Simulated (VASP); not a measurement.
# MgZrF6 (Fm-3m) in VASP: a series of runs

The runs below take MgZrF6 through single point, relaxation of cell and atoms, with PBE.

All numbers are computed with VASP 6.6.1; they aren't measurements. Logs are shortened: lines on timing, memory, paths and dates and some standing lists are left out, and cuts for length are marked.

## Step 1: Starting point

The structure is cubic, space group Fm-3m (No. 225). The conventional cell has a = 8.068 Å, b = 8.068 Å, c = 8.068 Å, α = 90.00°, β = 90.00°, γ = 90.00°. Mg (site symmetry m-3m) has 6 F at 2.01 Å as nearest neighbours. Zr (site symmetry m-3m) has 6 F at 2.02 Å as nearest neighbours. F (site symmetry 4mm) is surrounded by 1 Mg at 2.01 Å and 1 Zr at 2.02 Å.

The cell comes from a database or a generator and needn't be the stable form of this composition.

## Step 2: Single point, PBE

INCAR

```
SYSTEM = MgZrF6
PREC = Accurate
ENCUT = 520
EDIFF = 1E-6
ISMEAR = 0
SIGMA = 0.02
LREAL = .FALSE.
LASPH = .TRUE.
NELM = 80
ALGO = Normal
ISIF = 2
LWAVE = .FALSE.
LCHARG = .FALSE.
GGA = PE
NBANDS = 38
```

KPOINTS

```
Automatic mesh
0
G
  6 6 6
  0 0 0
```

POSCAR

```
MgZrF6
1.0
    0.0000000000      4.0338961926      4.0338961926
    4.0338961926      0.0000000000      4.0338961926
    4.0338961926      4.0338961926      0.0000000000
Mg Zr F
1 1 6
Direct
    0.5000000000      0.5000000000      0.5000000000
    0.0000000000      0.0000000000      0.0000000000
    0.7491282736      0.2508717264      0.2508717264
    0.2508717264      0.7491282736      0.7491282736
    0.2508717264      0.7491282736      0.2508717264
    0.7491282736      0.2508717264      0.7491282736
    0.2508717264      0.2508717264      0.7491282736
    0.7491282736      0.7491282736      0.2508717264
```

Potentials or basis: VASP PAW PBE potentials, release 64 (Mg, Zr_sv, F).

On the command line:

```bash
> cat potpaw_PBE.64/Mg/POTCAR potpaw_PBE.64/Zr_sv/POTCAR potpaw_PBE.64/F/POTCAR > POTCAR
> mpirun -np 1 vasp_std > vasp.out
```

OUTCAR:

```text
SYSTEM = MgZrF6
   PREC = Accurate
   ENCUT = 520
   EDIFF = 1E-6
   ISMEAR = 0
   LREAL = .FALSE.
   LASPH = .TRUE.
   NELM = 80
   ISIF = 2
   GGA = PE

 ion  position               nearest neighbor table
   1  0.500  0.500  0.500-   3 2.01   4 2.01   5 2.01   6 2.01   7 2.01   8 2.01
   2  0.000  0.000  0.000-   3 2.02   4 2.02   5 2.02   6 2.02   7 2.02   8 2.02
   3  0.749  0.251  0.251-   1 2.01   2 2.02
   4  0.251  0.749  0.749-   1 2.01   2 2.02
   5  0.251  0.749  0.251-   1 2.01   2 2.02
   6  0.749  0.251  0.749-   1 2.01   2 2.02
   7  0.251  0.251  0.749-   1 2.01   2 2.02
   8  0.749  0.749  0.251-   1 2.01   2 2.02

  LATTYP: Found a face centered cubic cell.
 ALAT       =     8.0677923852

  Lattice vectors:

 A1 = (   0.0000000000,   4.0338961926,   4.0338961926)
 A2 = (   4.0338961926,   0.0000000000,   4.0338961926)
 A3 = (   4.0338961926,   4.0338961926,   0.0000000000)

Analysis of symmetry for initial positions (statically):
=====================================================================
 Subroutine PRICEL returns:
 Original cell was already a primitive cell.

 Routine SETGRP: Setting up the symmetry group for a
 face centered cubic supercell.

 Subroutine GETGRP returns: Found 48 space group operations
 (whereof 48 operations were pure point group operations)
 out of a pool of 48 trial point group operations.

The static configuration has the point symmetry O_h .

Analysis of symmetry for dynamics (positions and initial velocities):
=====================================================================
 Subroutine PRICEL returns:
 Original cell was already a primitive cell.

 Routine SETGRP: Setting up the symmetry group for a
 face centered cubic supercell.

 Subroutine GETGRP returns: Found 48 space group operations
 (whereof 48 operations were pure point group operations)
 out of a pool of 48 trial point group operations.

The dynamic configuration has the point symmetry O_h .

 Subroutine INISYM returns: Found 48 space group operations
 (whereof 48 operations are pure point group operations),
 and found     1 'primitive' translations

----------------------------------------------------------------------------------------

                                     Primitive cell

  volume of cell :     131.2817

  direct lattice vectors                    reciprocal lattice vectors
     0.000000000  4.033896193  4.033896193    -0.123949645  0.123949645  0.123949645
     4.033896193  0.000000000  4.033896193     0.123949645 -0.123949645  0.123949645
     4.033896193  4.033896193  0.000000000     0.123949645  0.123949645 -0.123949645

  length of vectors
     5.704790705  5.704790705  5.704790705     0.214687082  0.214687082  0.214687082

  position of ions in fractional coordinates (direct lattice)
     0.500000000  0.500000000  0.500000000
     0.000000000  0.000000000  0.000000000
     0.749128274  0.250871726  0.250871726
     0.250871726  0.749128274  0.749128274
     0.250871726  0.749128274  0.250871726
     0.749128274  0.250871726  0.749128274
     0.250871726  0.250871726  0.749128274
     0.749128274  0.749128274  0.250871726

  ion indices of the primitive-cell ions
   primitive index   ion index
                 1           1
                 2           2
                 3           3
                 4           4
                 5           5
                 6           6
                 7           7
                 8           8

----------------------------------------------------------------------------------------

 KPOINTS: Automatic mesh

Automatic generation of k-mesh.
 Grid dimensions read from file:
 generate k-points for:    6    6    6

 Generating k-lattice:

  Cartesian coordinates                     Fractional coordinates (reciprocal lattice)
    -0.020658274  0.020658274  0.020658274     0.166666667  0.000000000  0.000000000
     0.020658274 -0.020658274  0.020658274     0.000000000  0.166666667  0.000000000
     0.020658274  0.020658274 -0.020658274     0.000000000  0.000000000  0.166666667

  Length of vectors
     0.035781180  0.035781180  0.035781180

  Shift w.r.t. Gamma in fractional coordinates (k-lattice)
     0.000000000  0.000000000  0.000000000

 Subroutine IBZKPT returns following result:
 ===========================================

 Found     16 irreducible k-points:

 Following reciprocal coordinates:
            Coordinates               Weight
  0.000000  0.000000  0.000000      1.000000
  0.166667  0.000000  0.000000      8.000000
  0.333333  0.000000  0.000000      8.000000
  0.500000  0.000000  0.000000      4.000000
  0.166667  0.166667  0.000000      6.000000
  0.333333  0.166667  0.000000     24.000000
[... 8 lines left out ...]
 -0.333333  0.333333  0.166667     24.000000
 -0.333333  0.500000  0.166667     12.000000
   k-points           NKPTS =     16   k-points in BZ     NKDIM =     16   number of bands    NBANDS=     38
   number of dos      NEDOS =    301   number of ions     NIONS =      8
   total plane-waves  NPLWV =  74088
   dimension x,y,z NGX =    42 NGY =   42 NGZ =   42
   dimension x,y,z NGXF=    84 NGYF=   84 NGZF=   84
   ions per type =               1   1   6
   NGX,Y,Z   is equivalent  to a cutoff of  12.24, 12.24, 12.24 a.u.
   NGXF,Y,Z  is equivalent  to a cutoff of  24.48, 24.48, 24.48 a.u.
 SYSTEM =  MgZrF6
   PREC   = accura    normal or accurate (medium, high low for compatibility)
   ISTART =      0    job   : 0-new  1-cont  2-samecut
   ICHARG =      2    charge: 1-file 2-atom 10-const
   ISPIN  =      1    spin polarized calculation?
   LNONCOLLINEAR =      F non collinear calculations
   LSORBIT =      F    spin-orbit coupling
   LASPH  =      T    aspherical Exc in radial PAW
   ENCUT  =  520.0 eV  38.22 Ry    6.18 a.u.  10.61 10.61 10.61*2*pi/ulx,y,z
   NELM   =     80;   NELMIN=  2; NELMDL= -5     # of ELM steps
   EDIFF  = 0.1E-05   stopping-criterion for ELM
   LREAL  =      F    real-space projection
   EDIFFG = 0.1E-04   stopping-criterion for IOM
   NSW    =      0    number of steps for IOM
   IBRION =     -1    ionic relax: 0-MD 1-quasi-New 2-CG
   NFREE  =      0    steps in history (QN), initial steepest desc. (CG)
   ISIF   =      2    stress and relaxation
   ISYM   =      2    0-nonsym 1-usesym 2-fastsym
   POTIM  = 0.5000    time-step for ionic-motion
   TEBEG  =    0.0;   TEEND  =   0.0 temperature during run
   PSTRESS=    0.0 pullay stress
   NELECT =      56.0000    total number of electrons
   NUPDOWN=      -1.0000    fix difference up-down
   EMIN   =  10.00;   EMAX   =-10.00  energy-range for DOS
   EFERMI =   0.00;   METHOD = LEGACY
   ISMEAR =     0;   SIGMA  =   0.02  broadening in eV -4-tet -1-fermi 0-gaus
   EFERMI_NEDOS =   21; number of points for ismear=-14 and -15
   IALGO  =     38    algorithm
   IMIX   =      4    mixing-type and parameters
     AMIX     =   0.40;   BMIX     =  1.00
     AMIX_MAG =   1.60;   BMIX_MAG =  1.00
  volume/ion in A,a.u.               =      16.41       110.74
  Fermi-wavevector in a.u.,A,eV,Ry     =   1.232356  2.328815 20.663180  1.518701
  Thomas-Fermi vector in A             =   2.367129
   LORBIT       =      0    0 simple, 1 ext, 2 COOP (PROOUT), +10 PAW based schemes
   GGA     = PE    functional components
   LHFCALC =     F    Hartree Fock is set to
   AEXX    =    0.0000 exact exchange contribution
   IVDW    =     0    specifies the selected vdW correction
   LEPSILON=     F    determine dielectric tensor
   LRPA    =     F    only Hartree local field effects (RPA)
 non-spin polarized calculation
 Gauss-broadening in eV      SIGMA  =   0.02
  energy-cutoff  :      520.00
  volume of cell :      131.28
 maximum number of plane-waves:      3582
   NGX = 21   NGY = 21   NGZ = 21

 number of electron      55.9999960 magnetization

 Free energy of the ion-electron system (eV)
  ---------------------------------------------------
  ext. energy  EPLUGINS =         0.00000000
  ---------------------------------------------------
  free energy    TOTEN  =       -50.59731048 eV

  energy without entropy =      -50.59731048  energy(sigma->0) =      -50.59731048

 E-fermi :  -2.7854     XC(G=0):  -8.0165

 val. band max:       -3.0313195824   @ k =   0.0000   0.0000   0.0000
 cond. band min:       3.7712114534   @ k =   0.0000   0.0000   0.0000
 fundamental gap:      6.8025310358
 Fermi energy:        -2.7854117076

 k-point     1 :       0.0000    0.0000    0.0000
  band No.  band energies     occupation
      1     -49.2831      2.00000
      2     -27.7895      2.00000
      3     -27.7895      2.00000
      4     -27.7895      2.00000
      5     -23.1184      2.00000
      6     -22.8279      2.00000
[... 30 lines left out ...]
     37      11.5048      0.00000
     38      11.5048      0.00000

 k-point     2 :       0.1667    0.0000    0.0000
  band No.  band energies     occupation
      1     -49.2831      2.00000
      2     -27.7924      2.00000
      3     -27.7890      2.00000
      4     -27.7890      2.00000
      5     -23.0744      2.00000
      6     -22.8469      2.00000
[... 30 lines left out ...]
     37      11.2245      0.00000
     38      11.2695      0.00000

 k-point     3 :       0.3333    0.0000    0.0000
  band No.  band energies     occupation
      1     -49.2831      2.00000
      2     -27.7983      2.00000
      3     -27.7878      2.00000
      4     -27.7878      2.00000
      5     -22.9719      2.00000
      6     -22.8816      2.00000
[... 30 lines left out ...]
     37      11.1576      0.00000
[... 453 lines left out ...]
 k-point    15 :      -0.3333    0.3333    0.1667
  band No.  band energies     occupation
      1     -49.2831      2.00000
      2     -27.7959      2.00000
      3     -27.7908      2.00000
      4     -27.7892      2.00000
      5     -22.9976      2.00000
      6     -22.9012      2.00000
[... 30 lines left out ...]
     37       9.5573      0.00000
     38      11.3109      0.00000

 k-point    16 :      -0.3333    0.5000    0.1667
  band No.  band energies     occupation
      1     -49.2831      2.00000
      2     -27.7924      2.00000
      3     -27.7917      2.00000
      4     -27.7915      2.00000
      5     -23.0503      2.00000
      6     -22.8751      2.00000
[... 30 lines left out ...]
     37       9.3398      0.00000
     38      10.8926      0.00000

------------------------ aborting loop because EDIFF is reached ----------------------------------------

  FORCE on cell =-STRESS in cart. coord.  units (eV):
  Direction    XX          YY          ZZ          XY          YZ          ZX
  --------------------------------------------------------------------------------------
  -------------------------------------------------------------------------------------
  Total       -0.1042993     -0.1042993     -0.1042993     -0.0000000      0.0000000     -0.0000000
  in kB       -1.2728813     -1.2728813     -1.2728813     -0.0000000      0.0000000     -0.0000000
  external PRESSURE =      -1.2728813 kB  Pullay stress =       0.0000000 kB

 VOLUME and BASIS-vectors are now :
 -----------------------------------------------------------------------------
  energy-cutoff  :      520.00
  volume of cell :      131.28
      direct lattice vectors                 reciprocal lattice vectors
     0.000000000  4.033896193  4.033896193    -0.123949645  0.123949645  0.123949645
     4.033896193  0.000000000  4.033896193     0.123949645 -0.123949645  0.123949645
     4.033896193  4.033896193  0.000000000     0.123949645  0.123949645 -0.123949645

 POSITION                                       TOTAL-FORCE (eV/Angst)
 -----------------------------------------------------------------------------------
      4.03390      4.03390      4.03390         0.000000      0.000000      0.000000
      0.00000      0.00000      0.00000         0.000000      0.000000      0.000000
      2.02398      4.03390      4.03390         0.091840      0.000000      0.000000
      6.04381      4.03390      4.03390        -0.091840      0.000000      0.000000
      4.03390      2.02398      4.03390         0.000000      0.091840      0.000000
      4.03390      6.04381      4.03390         0.000000     -0.091840      0.000000
      4.03390      4.03390      2.02398         0.000000      0.000000      0.091840
      4.03390      4.03390      6.04381         0.000000      0.000000     -0.091840
 -----------------------------------------------------------------------------------
    total drift:                               -0.000000     -0.000000      0.000000

  FREE ENERGIE OF THE ION-ELECTRON SYSTEM (eV)
  ---------------------------------------------------
  free  energy   TOTEN  =       -50.5973104769 eV

  energy  without entropy=      -50.5973104769  energy(sigma->0) =      -50.59731048
```

It took 2.3 min on 1 thread of Intel Xeon Platinum 8488C (Sapphire Rapids), shared host; peak memory 0.29 GiB.

What came out:

| Quantity | Value |
| --- | --- |
| Free energy | -50.5973 eV |
| Pressure | -0.1 GPa |
| Largest force | 0.092 eV/Å |
| Band gap on the k mesh | 6.80 eV, direct |

Forces on the atoms (eV/Å):
```
Mg   0.000  0.000  0.000
Zr   0.000  0.000  0.000
F    0.092  0.000  0.000
F   -0.092  0.000  0.000
F    0.000  0.092  0.000
F    0.000 -0.092  0.000
F    0.000  0.000  0.092
F    0.000  0.000 -0.092
```

## Step 3: Relaxation of cell and atoms, PBE

This run uses another cell than the first one, of 15.86 Å³/atom, 0.966 times its volume.

INCAR

```
PREC = Accurate ; ENCUT = 600
EDIFF = 1E-6 ; ISMEAR = 0
SIGMA = 0.02 ; LREAL = F
LASPH = T ; NELM = 80
ALGO = Normal ; ISIF = 3
LWAVE = F ; LCHARG = F
GGA = PE ; IBRION = 2
NSW = 100 ; EDIFFG = -0.01
```

KPOINTS

```
regular mesh
0
Gamma
  6 6 6
```

POSCAR

```
MgZrF6
1.0
    0.0000000000      3.9880166100      3.9880166100
    3.9880166100      0.0000000000      3.9880166100
    3.9880166100      3.9880166100      0.0000000000
Mg Zr F
1 1 6
Direct
    0.5000000000      0.5000000000      0.5000000000
    0.0000000000      0.0000000000      0.0000000000
    0.7476230900      0.2523769100      0.2523769100
    0.2523769100      0.7476230900      0.7476230900
    0.2523769100      0.7476230900      0.2523769100
    0.7476230900      0.2523769100      0.7476230900
    0.2523769100      0.2523769100      0.7476230900
    0.7476230900      0.7476230900      0.2523769100
```

Potentials or basis: VASP PAW PBE potentials, release 64 (Mg, Zr_sv, F).

On the command line:

```bash
> cat potpaw_PBE.64/Mg/POTCAR potpaw_PBE.64/Zr_sv/POTCAR potpaw_PBE.64/F/POTCAR > POTCAR
> mpirun -np 1 vasp_std > vasp.out
```

It took 6.7 min on 1 thread of Intel Xeon Platinum 8488C (Sapphire Rapids), shared host; peak memory 0.38 GiB.

It converged, with:

```yaml
Free_energy: -50.6004 eV
Relaxed_volume: 16.31 Å³/atom
Relaxed_cell: a = 5.693 Å, b = 5.693 Å, c = 5.693 Å, α = 60.00°, β = 60.00°, γ = 60.00°
Space_group_after_relaxing_to_0.05_Å: Fm-3m (No. 225)
Energy_gained_by_relaxing: 3.2 meV/atom
Ionic_steps: 4
Pressure_after_relaxing: 0.0 GPa
Largest_force_after_relaxing: 0.009 eV/Å
Band_gap_on_the_k_mesh: 6.78 eV, direct
```

Forces on the atoms (eV/Å):
```
Mg   0.000  0.000  0.000
Zr   0.000  0.000  0.000
F   -0.009  0.000  0.000
F    0.009  0.000  0.000
F    0.000 -0.009  0.000
F    0.000  0.009  0.000
F    0.000  0.000 -0.009
F    0.000  0.000  0.009
```

Step by step:
```csv
step,energy change (eV),largest force (eV/Å),pressure (GPa),volume (Å³)
1,0.0000,0.0425,2.39,126.85
2,-0.0153,0.2994,-1.05,131.24
3,-0.0210,0.1862,0.08,129.71
4,-0.0259,0.0091,0.02,130.49
```

Final structure:
```
CELL_PARAMETERS angstrom
0.00000 4.02582 4.02582
4.02582 0.00000 4.02582
4.02582 4.02582 0.00000
ATOMIC_POSITIONS crystal
Mg 0.50000 0.50000 0.50000
Zr 0.00000 0.00000 0.00000
F 0.74846 0.25154 0.25154
F 0.25154 0.74846 0.74846
F 0.25154 0.74846 0.25154
F 0.74846 0.25154 0.74846
F 0.25154 0.25154 0.74846
F 0.74846 0.74846 0.25154
```

Levels at points of the mesh, in eV from the valence-band top:
```csv
k point,band 26,band 27,band 28,band 29,band 30,band 31
"(0.00, 0.00, 0.00)",0.00,0.00,0.00,6.78,6.78,6.78
"(0.50, 0.00, 0.00)",-0.40,-0.33,-0.27,6.83,6.92,6.92
"(0.50, 0.50, 0.00)",-0.56,-0.56,0.00,6.80,7.00,7.00
```

A k mesh can miss the band edges. PBE gaps usually lie below the measured ones, often by a third to a half.

## Step 4: Single point, PBE

This run uses another cell than the first one, of 15.86 Å³/atom, 0.966 times its volume.

INCAR

```
  ALGO = Fast
  EDIFF = 1E-7
  ENCUT = 520
  GGA = PE
  ISIF = 2
  ISMEAR = 0
  LASPH = T
  LCHARG = F
  LREAL = F
  LWAVE = F
  NBANDS = 38
  NELM = 60
  PREC = Accurate
  SIGMA = 0.1
```

KPOINTS

```
k-points
0
Gamma
  4 4 4
```

POSCAR is that of step 3.

On the command line:

```bash
> cat potpaw_PBE.64/Mg/POTCAR potpaw_PBE.64/Zr_sv/POTCAR potpaw_PBE.64/F/POTCAR > POTCAR
> mpirun -np 1 vasp_std > vasp.out
```

Run time: 99 s. Hardware: 1 thread of Intel Xeon Platinum 8488C (Sapphire Rapids), shared host; peak memory 0.27 GiB.

The run converged. Its results:

```
Free energy            : -50.5614 eV
Pressure               : 2.5 GPa
Largest force          : 0.044 eV/Å
Band gap on the k mesh : 6.89 eV, direct
```

Forces on the atoms (eV/Å):
```
Mg   0.000  0.000  0.000
Zr   0.000  0.000  0.000
F    0.044  0.000  0.000
F   -0.044  0.000  0.000
F    0.000  0.044  0.000
F    0.000 -0.044  0.000
F    0.000  0.000  0.044
F    0.000  0.000 -0.044
```

Levels at points of the mesh, in eV from the valence-band top:
```
           k point  band 24  band 25  band 26  band 27  band 28  band 29  band 30  band 31  band 32  band 33
(0.00, 0.00, 0.00)    -0.59    -0.59     0.00     0.00     0.00     6.89     6.89     6.89     7.74    10.82
(0.50, 0.00, 0.00)    -0.44    -0.43    -0.43    -0.34    -0.28     6.95     7.04     7.04     9.94    10.05
(0.50, 0.50, 0.00)    -0.86    -0.73    -0.57    -0.57     0.00     6.91     7.13     7.13     9.36    10.44
```

A k mesh can miss the band edges.

## Step 5: Summary

```tsv
task	cell	k mesh	cutoff (eV)	smearing	gap on the mesh (eV)	pressure (GPa)	largest force (eV/Å)
single point	Fm-3m, 16.41 Å³/atom	6 × 6 × 6	520	gaussian 0.02 eV	6.80	-0.1	0.09
relaxation of cell and atoms	relaxed	6 × 6 × 6	600	gaussian 0.02 eV	6.78	0.0	0.01
single point	Fm-3m, 15.86 Å³/atom	4 × 4 × 4	520	gaussian 0.1 eV	6.89	2.5	0.04
```

Alike in all rows: level PBE; potentials or basis VASP PAW PBE potentials, release 64 (Mg, Zr_sv, F); no spin polarisation.

Total energies depend on the potentials used, so only differences within one code and one set of settings carry meaning.
